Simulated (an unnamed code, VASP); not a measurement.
**Ge2Sb2Te5 in two plane-wave programs**

One calculation is typed for both programs; each brings its own data sets. How far apart do they land? The cell is taken from a series of runs on this material, whose earlier steps may have relaxed, scaled, displaced or heated it; both programs get it as it stands.

Main program and level: unnamed code; plane waves, with VASP 6.6.1 beside it; PBE.

## 1. Starting point

The structure is trigonal, space group P-3m1 (No. 164). The conventional cell has a = 4.294 Å, b = 4.294 Å, c = 17.101 Å, α = 90.00°, β = 90.00°, γ = 120.00°. Nearest to Ge lie 6 Te at 3.00 to 3.04 Å. Sb has 6 Te at 3.01 to 3.20 Å nearest. Nearest to Te lie 6 Ge at 3.04 Å. Te has 3 Ge at 3.00 Å and 3 Sb at 3.20 Å nearest. Te has 3 Sb at 3.01 Å nearest. Farther neighbours and most contacts between anions are not listed.

As a file:

```cif
data_structure
_symmetry_space_group_name_H-M 'P-3m1'
_symmetry_Int_Tables_number 164
_cell_length_a 4.2941
_cell_length_b 4.2941
_cell_length_c 17.1013
_cell_angle_alpha 90.000
_cell_angle_beta 90.000
_cell_angle_gamma 120.000
_cell_volume 273.09
loop_
_atom_site_label
_atom_site_type_symbol
_atom_site_symmetry_multiplicity
_atom_site_Wyckoff_symbol
_atom_site_fract_x
_atom_site_fract_y
_atom_site_fract_z
_atom_site_occupancy
Ge1 Ge 2 d 0.33333 0.66667 0.89711 1
Sb1 Sb 2 c 0.00000 0.00000 0.67993 1
Te1 Te 1 a 0.00000 0.00000 0.00000 1
Te2 Te 2 d 0.66667 0.33333 0.79846 1
Te3 Te 2 d 0.33333 0.66667 0.58011 1
```

## 2. The unnamed code: single point, PBE

The unnamed code runs on its PAW soft_1 files.

With cell and atoms fixed, the geometry can't cause a difference; cores, projectors, grids and the points listed under the comparison can.

Contents of input.yaml:

```yaml
crystal:
  lattice:
    - [4.2940644248, 0.0, 0.0]
    - [-2.1470322124, 3.7187688774, 0.0]
    - [0.0, 0.0, 17.101346]
  atoms:
    - { symbol: Ge, position: [0.33333333, 0.66666667, 0.897105] }
    - { symbol: Ge, position: [0.66666667, 0.33333333, 0.102895] }
    - { symbol: Sb, position: [0.0, 0.0, 0.679932] }
    - { symbol: Sb, position: [0.0, 0.0, 0.320068] }
    - { symbol: Te, position: [0.0, 0.0, 0.0] }
    - { symbol: Te, position: [0.66666667, 0.33333333, 0.798458] }
    - { symbol: Te, position: [0.33333333, 0.66666667, 0.201542] }
    - { symbol: Te, position: [0.33333333, 0.66666667, 0.580108] }
    - { symbol: Te, position: [0.66666667, 0.33333333, 0.419892] }
kpoints:
  mp_grid: { grid: [12, 12, 2] }
hamiltonian:
  xc: pbe
  pseudopotentials: { kind: paw, paw: { folder: soft_1 } }
scf:
  occupations: { method: fixed }
  n_extra_bands: 101
output:
  optics: { e_range: [0, 15], de: 0.05, sigma: 0.15, scissors: 0.101 }
```

The run is started by

```console
> dft run input.yaml --threads 2 --pin off --max-ram 92160MiB --backend cuda --events-out ev --progress --plain --runs-dir out --devices 1 --max-vram 13GiB
```

Numbers of over 12 decimals in the logs are rounded to 6 here.

Output:

```text
scf.n_extra_bands = 101 over 69 filled bands (N_el = 138.0): the run solves 170 bands
GPUs: using 1 of 1 available (devices: 1).
Engine: dft, x86_64-unknown-linux-gnu
Pseudopotentials: kind: paw
Pseudopotential: Ge, paw, valence charge 14, recommended cutoff 420 eV (normal), soft_1/Ge.paw
Pseudopotential: Sb, paw, valence charge 15, recommended cutoff 420 eV (normal), soft_1/Sb.paw
Pseudopotential: Te, paw, valence charge 16, recommended cutoff 420 eV (normal), soft_1/Te.paw
Functional definition: PBE
  parameter kappa = 0.804
  parameter beta = 0.066725
  exchange = pbe_x(kappa = kappa, mu = beta*pi^2/3)
  correlation = pbe_c(beta = beta)
device memory: the entry about to start is reckoned to put 5.8 GiB on a device that reports 55.8 GiB free (of which the cap on the GPU budget leaves the run 13.0 GiB)
GPU FFT provider: cuFFT
GPU libraries: cuBLAS 13.8.2, cuFFT 12.4.0, cuSOLVER 12.3.4
Crystal: 9 atoms, lattice volume = 273.085 Å³
Basis set: ecut = 420 eV, 5295 PW (Γ)
Bands: 170, of which v1, the nominal top of the filled ones, is band 69 counted from 1 (68 counted from 0)
Symmetry: 12 space group operations
Space group: P-3m1 (ITA 164), of the structure as read, at distance tolerance 6.5e-5 Å
k-points: 38 of 288
Non-local potential: Ge, projectors of the file, l = 0: 2, l = 1: 2, l = 2: 3, l = 3: 1
Non-local potential: Sb, projectors of the file, l = 0: 2, l = 1: 2, l = 2: 2, l = 3: 1
Non-local potential: Te, projectors of the file, l = 0: 2, l = 1: 2, l = 2: 2, l = 3: 1
PAW form: soft (Blöchl's): semilocal exchange-correlation on the pseudo side does not see the compensation charge
PAW one-centre angular grid: Ge, 590 points (default); XC on 64 Gauss nodes
PAW one-centre angular grid: Sb, 590 points (default); XC on 64 Gauss nodes
PAW one-centre angular grid: Te, 590 points (default); XC on 64 Gauss nodes
Initial density: superposition of atomic densities (chi_scale 0.1, normalization cell, long waves kept (reshape's long-wave potential 0.31 eV rms))
Initial wavefunctions: pseudopotential atomic-orbital guess
GPU buffer pool allocated for 108000 grid points (all kernels)
GPU transforms: local potential and band sums: pruned to the plane-wave sphere, on 30×30×120
Functional: x = pbe(κ = 0.804, μ = 0.219515), c = pbe(β = 0.066725)
SCF iter   1: F=—  HF=-56460.913775 eV  |F-HF|=—  |Δ(HF+E_count)|=         —  Δρ=1.56e-2  dr2=1.07e1  ethr=3.10e-3  ⟨swp⟩=5.0  Hψ=21708  notcnv=0  defer=3721
preconditioner: auto → Resta (q_TF=auto, 2.435 Å⁻¹)  ε∞=1.6  [insulator: Δε(μ)=0.115 eV  Ē_g=19.719 eV  n_scr=66 (ndim 8)  ℏωp=15.6 eV  f_vac=0.005  ε∞_Penn≈1.6]
SCF iter   2: F=—  HF=-56476.708573 eV  |F-HF|=—  |Δ(HF+E_count)|=    1.58e1  Δρ=6.24e-2  dr2=4.64e2  ethr=3.10e-3  ⟨swp⟩=3.2  Hψ=7887  notcnv=0  defer=3727  recentre
SCF iter   3: F=—  HF=-56460.502770 eV  |F-HF|=—  |Δ(HF+E_count)|=    1.62e1  Δρ=1.15e-2  dr2=3.13e0  ethr=3.10e-3  ⟨swp⟩=2.2  Hψ=7655  notcnv=0  defer=3683
SCF iter   4: F=—  HF=-56460.323699 eV  |F-HF|=—  |Δ(HF+E_count)|=   1.79e-1  Δρ=7.39e-3  dr2=2.27e-1  ethr=2.27e-3  ⟨swp⟩=1.2  Hψ=7464  notcnv=0  defer=3652
SCF iter   5: F=—  HF=-56460.417811 eV  |F-HF|=—  |Δ(HF+E_count)|=   9.41e-2  Δρ=5.03e-3  dr2=1.22e0  ethr=1.65e-4  ⟨swp⟩=2.7  Hψ=5294  notcnv=0  defer=3757
SCF iter   6: F=—  HF=-56460.357181 eV  |F-HF|=—  |Δ(HF+E_count)|=   6.06e-2  Δρ=2.83e-3  dr2=2.57e-1  ethr=1.65e-4  ⟨swp⟩=1.5  Hψ=5793  notcnv=0  defer=3758
SCF iter   7: F=—  HF=-56460.332071 eV  |F-HF|=—  |Δ(HF+E_count)|=   2.51e-2  Δρ=5.82e-4  dr2=9.52e-3  ethr=1.65e-4  ⟨swp⟩=2.2  Hψ=3476  notcnv=0  defer=3759
SCF iter   8: F=—  HF=-56460.331788 eV  |F-HF|=—  |Δ(HF+E_count)|=   2.83e-4  Δρ=2.64e-4  dr2=1.99e-3  ethr=6.90e-6  ⟨swp⟩=2.5  Hψ=4719  notcnv=0  defer=3762
SCF iter   9: F=—  HF=-56460.331302 eV  |F-HF|=—  |Δ(HF+E_count)|=   4.86e-4  Δρ=7.47e-5  dr2=9.57e-5  ethr=1.44e-6  ⟨swp⟩=1.8  Hψ=3281  notcnv=0  defer=3743
SCF iter  10: F=—  HF=-56460.331219 eV  |F-HF|=—  |Δ(HF+E_count)|=   8.32e-5  Δρ=1.96e-5  dr2=2.05e-6  ethr=6.94e-8  ⟨swp⟩=2.0  Hψ=3608  notcnv=0  defer=3709
SCF iter  11: F=—  HF=-56460.331899 eV  |F-HF|=—  |Δ(HF+E_count)|=   6.81e-4  Δρ=6.29e-6  dr2=4.33e-7  ethr=1.49e-9  ⟨swp⟩=2.1  Hψ=6529  notcnv=0  defer=3693
SCF iter  12: F=—  HF=-56460.331899 eV  |F-HF|=—  |Δ(HF+E_count)|=   6.34e-8  Δρ=2.03e-6  dr2=1.42e-8  ethr=3.14e-10  ⟨swp⟩=2.0  Hψ=3583  notcnv=0  defer=3693
SCF iter  13: F=—  HF=-56460.331899 eV  |F-HF|=—  |Δ(HF+E_count)|=   1.76e-8  Δρ=7.78e-7  dr2=3.12e-8  ethr=1.03e-11  ⟨swp⟩=2.8  Hψ=4769  notcnv=0  defer=3693
SCF iter  14: F=—  HF=-56460.331899 eV  |F-HF|=—  |Δ(HF+E_count)|=  1.16e-10  Δρ=4.52e-7  dr2=1.43e-8  ethr=1.03e-11  ⟨swp⟩=2.0  Hψ=3345  notcnv=0  defer=3693
SCF iter  15: F=—  HF=-56460.331899 eV  |F-HF|=—  |Δ(HF+E_count)|=  5.31e-10  Δρ=1.88e-7  dr2=2.01e-9  ethr=1.03e-11  ⟨swp⟩=1.4  Hψ=2891  notcnv=0  defer=3693
[...]
Optics k sum: 6 of 38 k-points
Optics k sum: 8 of 38 k-points
[...]
Optics k sum: 38 of 38 k-points
device memory: the entry about to start is reckoned to put 0.1 GiB on a device that reports 59.0 GiB free (of which the cap on the GPU budget leaves the run 13.0 GiB)
SCF converged after 17 iterations
Free energy (F): -56460.331899 eV
Harris-Foulkes:  -56460.331899 eV  (|F-HF|=1.46e-11)
Internal energy: -56460.331899 eV  (E = F + TS)
E sigma→0 (E₀):  -56460.331899 eV
Fermi energy:    9.231453 eV
--- Per-component energies (eV) ---
  E_band       = -1932.516070
  E_kinetic    = 1362.122560
  E_local      = -15942.157360  (includes V_loc(G=0)·N_el)
  E_nonlocal   = 1527.968563
  E_hartree    = 7589.597513
  E_xc         = -953.667844
  E_vxc        = -820.564840  (∫ρ·V_xc dr)
  E_paw        = -36448.561873  (= ΣΔE_a)
  E_vpaw       = -3239.080770  (= ΣTr[D̂ρ^β])
  E_aug_tail   = 0.000745  (compensation charges beyond the density's cutoff)
  E_ewald      = -13595.634202
  E_smearing   = -0.000000  (= −TS)
  E_closure    = 0.000000  (closes the sum)
  Σ components = -56460.331899   (vs F -56460.331899, Δ=0.00e0)
--- Band table (eV; the first three rows and the last of 38) ---
  k-point 0: bands = [... 65 lower, 7.9664, 8.0888, 8.4020, 9.2315, 9.5083, 9.5083, 9.5548, 10.1498, ... 97 higher]
  k-point 1: bands = [... 65 lower, 7.8861, 7.8861, 8.5340, 9.0947, 9.7341, 9.7341, 9.8013, 9.8013, ... 97 higher]
  k-point 2: bands = [... 65 lower, 8.0359, 8.4267, 8.6514, 8.8458, 9.6905, 9.8154, 9.9206, 9.9484, ... 97 higher]
  k-point 37: bands = [... 65 lower, 7.5123, 7.8814, 7.8814, 7.9627, 10.7765, 10.7765, 10.9430, 10.9430, ... 97 higher]
```

Elapsed: 5.1 min, on 1 × NVIDIA H100 80GB HBM3 (shared by up to 6 runs) with 2 threads of AMD EPYC 7R13 (Zen 3), shared host; peak memory 4.2 GiB.

In the SCF lines HF is the Harris–Foulkes energy and dr2 the Hartree energy of the density residual, in eV; the loop may stop once dr2 is under the threshold and the program's other checks hold. Hψ counts applications of the Hamiltonian.

## 3. VASP: single point, PBE

The same cell, functional and mesh now go to VASP, with its own data sets.

Lines of VASP's logs that name or quote its potential files are left out.

Contents of INCAR:

```
SYSTEM = Ge2Sb2Te5
PREC = Accurate
ENCUT = 410
EDIFF = 1E-06
NELM = 120
ISMEAR = 0
SIGMA = 0.01
LREAL = .FALSE.
ALGO = Normal
GGA = PE
NBANDS = 43
LORBIT = 11
LWAVE = .FALSE.
LCHARG = .FALSE.
ISIF = 2
LASPH = .TRUE.
GGA_COMPAT = .FALSE.
EFERMI = MIDGAP
KPAR = 2
```

Contents of POSCAR:

```
Ge2Sb2Te5
1.0
    4.2940644248      0.0000000000      0.0000000000
   -2.1470322124      3.7187688774      0.0000000000
    0.0000000000      0.0000000000     17.1013460000
Ge Sb Te
2 2 5
Direct
    0.3333333300      0.6666666700      0.8971050000
    0.6666666633      0.3333333367      0.1028950000
    0.9999999967      0.0000000033      0.6799320000
    0.9999999967      0.0000000033      0.3200680000
    0.9999999967      0.0000000033      0.0000000000
    0.6666666633      0.3333333367      0.7984580000
    0.3333333300      0.6666666700      0.2015420000
    0.3333333300      0.6666666700      0.5801080000
    0.6666666633      0.3333333367      0.4198920000
```

Contents of KPOINTS:

```
Automatic mesh
0
Gamma
12 12 2
0 0 0
```

PAW data sets: Ge_d, Sb and Te (PBE family, release 64).

The run is started by

```console
> mpirun -np 2 vasp_std
```

Output:

```text
[banner, memory and clock lines left out]
running    2 mpi-ranks, on    1 nodes
 distrk:  each k-point on    1 cores,    2 groups
 distr:  one band on    1 cores,    1 groups

 POSCAR found type information on POSCAR GeSbTe
 POSCAR found :  3 types and       9 ions
 LDA part: xc-table for (Slater+PW92), standard interpolation
 POSCAR, INCAR and KPOINTS ok, starting setup
 FFT: planning ... GRIDC
 FFT: planning ... GRID_SOFT
 FFT: planning ... GRID
 WAVECAR not read
 entering main loop
       N       E                     dE             d eps       ncg     rms          rms(c)
DAV:   1     0.535453191950E+03    0.53545E+03   -0.24327E+04  4062   0.182E+03
DAV:   2     0.519206436710E+02   -0.48353E+03   -0.46663E+03  3532   0.517E+02
DAV:   3    -0.288444384483E+02   -0.80765E+02   -0.77926E+02  3909   0.141E+02
DAV:   4    -0.339982689684E+02   -0.51538E+01   -0.50929E+01  3965   0.425E+01
DAV:   5    -0.341843491701E+02   -0.18608E+00   -0.18564E+00  4461   0.807E+00    0.107E+01
DAV:   6    -0.339630176118E+02    0.22133E+00   -0.87632E-01  4697   0.448E+00    0.684E+00
DAV:   7    -0.341476809583E+02   -0.18466E+00   -0.14469E+00  4096   0.521E+00    0.316E+00
DAV:   8    -0.339656512806E+02    0.18203E+00   -0.92009E-01  4059   0.408E+00    0.714E-01
DAV:   9    -0.339642785343E+02    0.13727E-02   -0.98095E-02  3901   0.128E+00    0.646E-01
DAV:  10    -0.339649698387E+02   -0.69130E-03   -0.88380E-03  4363   0.341E-01    0.565E-01
DAV:  11    -0.339646750247E+02    0.29481E-03   -0.40573E-04  4248   0.108E-01    0.533E-01
DAV:  12    -0.339649958286E+02   -0.32080E-03   -0.26086E-03  4117   0.172E-01    0.517E-01
DAV:  13    -0.339648946002E+02    0.10123E-03   -0.64792E-04  3822   0.855E-02    0.510E-01
DAV:  14    -0.339648921159E+02    0.24843E-05   -0.63515E-05  3508   0.282E-02    0.492E-01
DAV:  15    -0.339648924359E+02   -0.32007E-06   -0.15335E-06  2811   0.691E-03
   1 F= -.33964892E+02 E0= -.33964892E+02  d E =-.359722E-84
```

Hardware: 2 MPI ranks of Intel Xeon at 3.10GHz (Skylake/Cascade Lake), shared host.

OUTCAR, selected parts (step 3):

```text
ion  position               nearest neighbor table
   1  0.333  0.667  0.897-   6 3.00   6 3.00   6 3.00   5 3.04   5 3.04   5 3.04
   2  0.667  0.333  0.103-   7 3.00   7 3.00   7 3.00   5 3.04   5 3.04   5 3.04
   3  1.000  0.000  0.680-   8 3.01   8 3.01   8 3.01   6 3.20   6 3.20   6 3.20
   4  1.000  0.000  0.320-   9 3.01   9 3.01   9 3.01   7 3.20   7 3.20   7 3.20
   5  1.000  0.000  0.000-   2 3.04   1 3.04   2 3.04   1 3.04   1 3.04   2 3.04
   6  0.667  0.333  0.798-   1 3.00   1 3.00   1 3.00   3 3.20   3 3.20   3 3.20
   7  0.333  0.667  0.202-   2 3.00   2 3.00   2 3.00   4 3.20   4 3.20   4 3.20
   8  0.333  0.667  0.580-   3 3.01   3 3.01   3 3.01
   9  0.667  0.333  0.420-   4 3.01   4 3.01   4 3.01

  LATTYP: Found a hexagonal cell.
 ALAT       =     4.2940644248
 C/A-ratio  =     3.9825545936

 Subroutine GETGRP returns: Found 12 space group operations
 (whereof 12 operations were pure point group operations)

The static configuration has the point symmetry D_3d.

 Found     38 irreducible k-points:

   k-points           NKPTS =     38   k-points in BZ     NKDIM =     38   number of bands    NBANDS=     43

   dimension x,y,z NGX =    28 NGY =   28 NGZ =  120
   dimension x,y,z NGXF=    56 NGYF=   56 NGZF=  240

   ENCUT  =  410.0 eV  30.13 Ry    5.49 a.u.   7.09  7.09 28.23*2*pi/ulx,y,z

   NELECT =      68.0000    total number of electrons

 k-points in reciprocal lattice and weights: Automatic mesh
   0.00000000  0.00000000  0.00000000       0.003
   0.08333333  0.00000000  0.00000000       0.021
   0.16666667  0.00000000  0.00000000       0.021
   0.25000000  0.00000000  0.00000000       0.021
   0.33333333  0.00000000  0.00000000       0.021
   0.41666667  0.00000000  0.00000000       0.021
   0.50000000  0.00000000  0.00000000       0.010
   0.08333333  0.08333333  0.00000000       0.021
   0.16666667  0.08333333  0.00000000       0.042
[...]
0.33333333  0.25000000  0.50000000       0.042
   0.33333333  0.33333333  0.50000000       0.007

 average (electrostatic) potential at core
       1 -73.4316       2 -73.4316       3 -87.4267       4 -87.4267       5 -88.2548
       6 -88.3284       7 -88.3284       8 -88.6376       9 -88.6376

 E-fermi :   6.3634

 k-point     1 :       0.0000    0.0000    0.0000
  band No.  band energies     occupation
    ...
     30       4.9594      2.00000
     31       4.9594      2.00000
     32       5.0730      2.00000
     33       5.3948      2.00000
     34       6.2275      2.00000
     35       6.4993      0.00000
     36       6.4993      0.00000
     37       6.5447      0.00000
     38       7.1404      0.00000
     39       7.1404      0.00000
    ...

 k-point     2 :       0.0833    0.0000    0.0000
  band No.  band energies     occupation
    ...
     30       4.8783      2.00000
     31       5.0296      2.00000
     32       5.4174      2.00000
     33       5.6435      2.00000
     34       5.8452      2.00000
     35       6.6776      0.00000
     36       6.8057      0.00000
     37       6.9025      0.00000
     38       6.9401      0.00000
     39       7.0909      0.00000
    ...

 k-point     3 :       0.1667    0.0000    0.0000
  band No.  band energies     occupation
    ...
     30       4.7216      2.00000
     31       4.9060      2.00000
     32       5.1625      2.00000
     33       5.5641      2.00000
     34       5.9991      2.00000
     35       6.7709      0.00000
     36       6.8190      0.00000
     37       7.3401      0.00000
     38       7.4224      0.00000
     39       7.5757      0.00000
    ...

  Total        0.0144748      0.0144748      0.0328844      0.0000000      0.0000000     -0.0000000
  in kB        0.0849232      0.0849232      0.1929314      0.0000000      0.0000000     -0.0000000
  external PRESSURE =       0.1209260 kB  Pullay stress =       0.0000000 kB

  energy-cutoff  :      410.00
  volume of cell :      273.09
      direct lattice vectors                 reciprocal lattice vectors
     4.294064425  0.000000000  0.000000000     0.232879599  0.134453099  0.000000000
    -2.147032212  3.718768877  0.000000000     0.000000000  0.268906198  0.000000000
     0.000000000  0.000000000 17.101346000     0.000000000  0.000000000  0.058474929

 POSITION                                       TOTAL-FORCE (eV/Angst)
 -----------------------------------------------------------------------------------
     -0.00000      2.47918     15.34170        -0.000000      0.000000      0.081401
      2.14703      1.23959      1.75964         0.000000     -0.000000     -0.081401
      4.29406      0.00000     11.62775         0.000000      0.000000      0.087396
      4.29406      0.00000      5.47359         0.000000     -0.000000     -0.087396
      4.29406      0.00000      0.00000        -0.000000     -0.000000     -0.000000
      2.14703      1.23959     13.65471        -0.000000      0.000000      0.033239
     -0.00000      2.47918      3.44664         0.000000     -0.000000     -0.033239
     -0.00000      2.47918      9.92063        -0.000000      0.000000      0.009821
      2.14703      1.23959      7.18072         0.000000     -0.000000     -0.009821
 -----------------------------------------------------------------------------------
    total drift:                                0.000066     -0.000038     -0.000000

  FREE ENERGIE OF THE ION-ELECTRON SYSTEM (eV)
  ---------------------------------------------------
  free  energy   TOTEN  =       -33.9648924359 eV

  energy  without entropy=      -33.9648924359  energy(sigma->0) =      -33.96489244

 total charge
# of ion       s       p       d       tot
------------------------------------------
    1        1.334   0.740  10.008  12.082
    2        1.334   0.740  10.008  12.082
    3        1.293   0.963   0.048   2.304
    4        1.293   0.963   0.048   2.304
    5        1.383   1.933   0.030   3.346
    6        1.387   1.932   0.031   3.350
    7        1.387   1.932   0.031   3.350
    8        1.409   1.896   0.029   3.334
    9        1.409   1.896   0.029   3.334
--------------------------------------------------
tot         12.229  12.995  20.263  45.487

[... 3 further parts left out ...]
```

The run ends at a pressure of 0.01 GPa, with forces up to 0.087 eV/Å.

## 4. Differences

Known differences besides the potentials themselves: fixed occupations in the unnamed code, narrow Gaussian smearing in VASP; the data sets hold 138 valence electrons in the unnamed code (on its PAW soft_1 files) and 68 in VASP; the cutoff is 420 eV in the unnamed code and 410 eV in VASP. Total energies have different zeros and are not compared.

Compared:

```
              quantity  unnamed  VASP  difference
gap on the k mesh (eV)   0.277  0.272      +0.005
```

A gap on the mesh is an upper bound, since the band edges may lie between its points. VASP's last cycles still show a density residual of 5e-02, so its state may not be settled.

## 5. Summary of results

```json
{
 "difference in gap on the k mesh (single point, PBE)": "0.0050 eV"
}
```

In words: The difference in gap on the k mesh is 0.0050 eV (single point, PBE), within the 0.08 eV picked in this series as the mark of a large difference. The data sets hold unlike numbers of valence electrons (138 in the unnamed code and 68 in VASP), so part of the differences may come from the potentials. How closely two codes agree says nothing of how well the functional describes the real material.

[Lines on the potential files, build, host, timing and source positions are cut from VASP's logs without a mark.]

[Logs are printed without paths, hosts, clocks, repeated set-up lines and the standing remarks that a program may print on its own settings, such as how far it seeks lower states.]

[Hosts, paths, dates, database ids (printed as entryN), source tags and the programs' standing remarks are cut or masked in the printed files.]

[VASP runs that did not converge can be left out without a line of their own.]
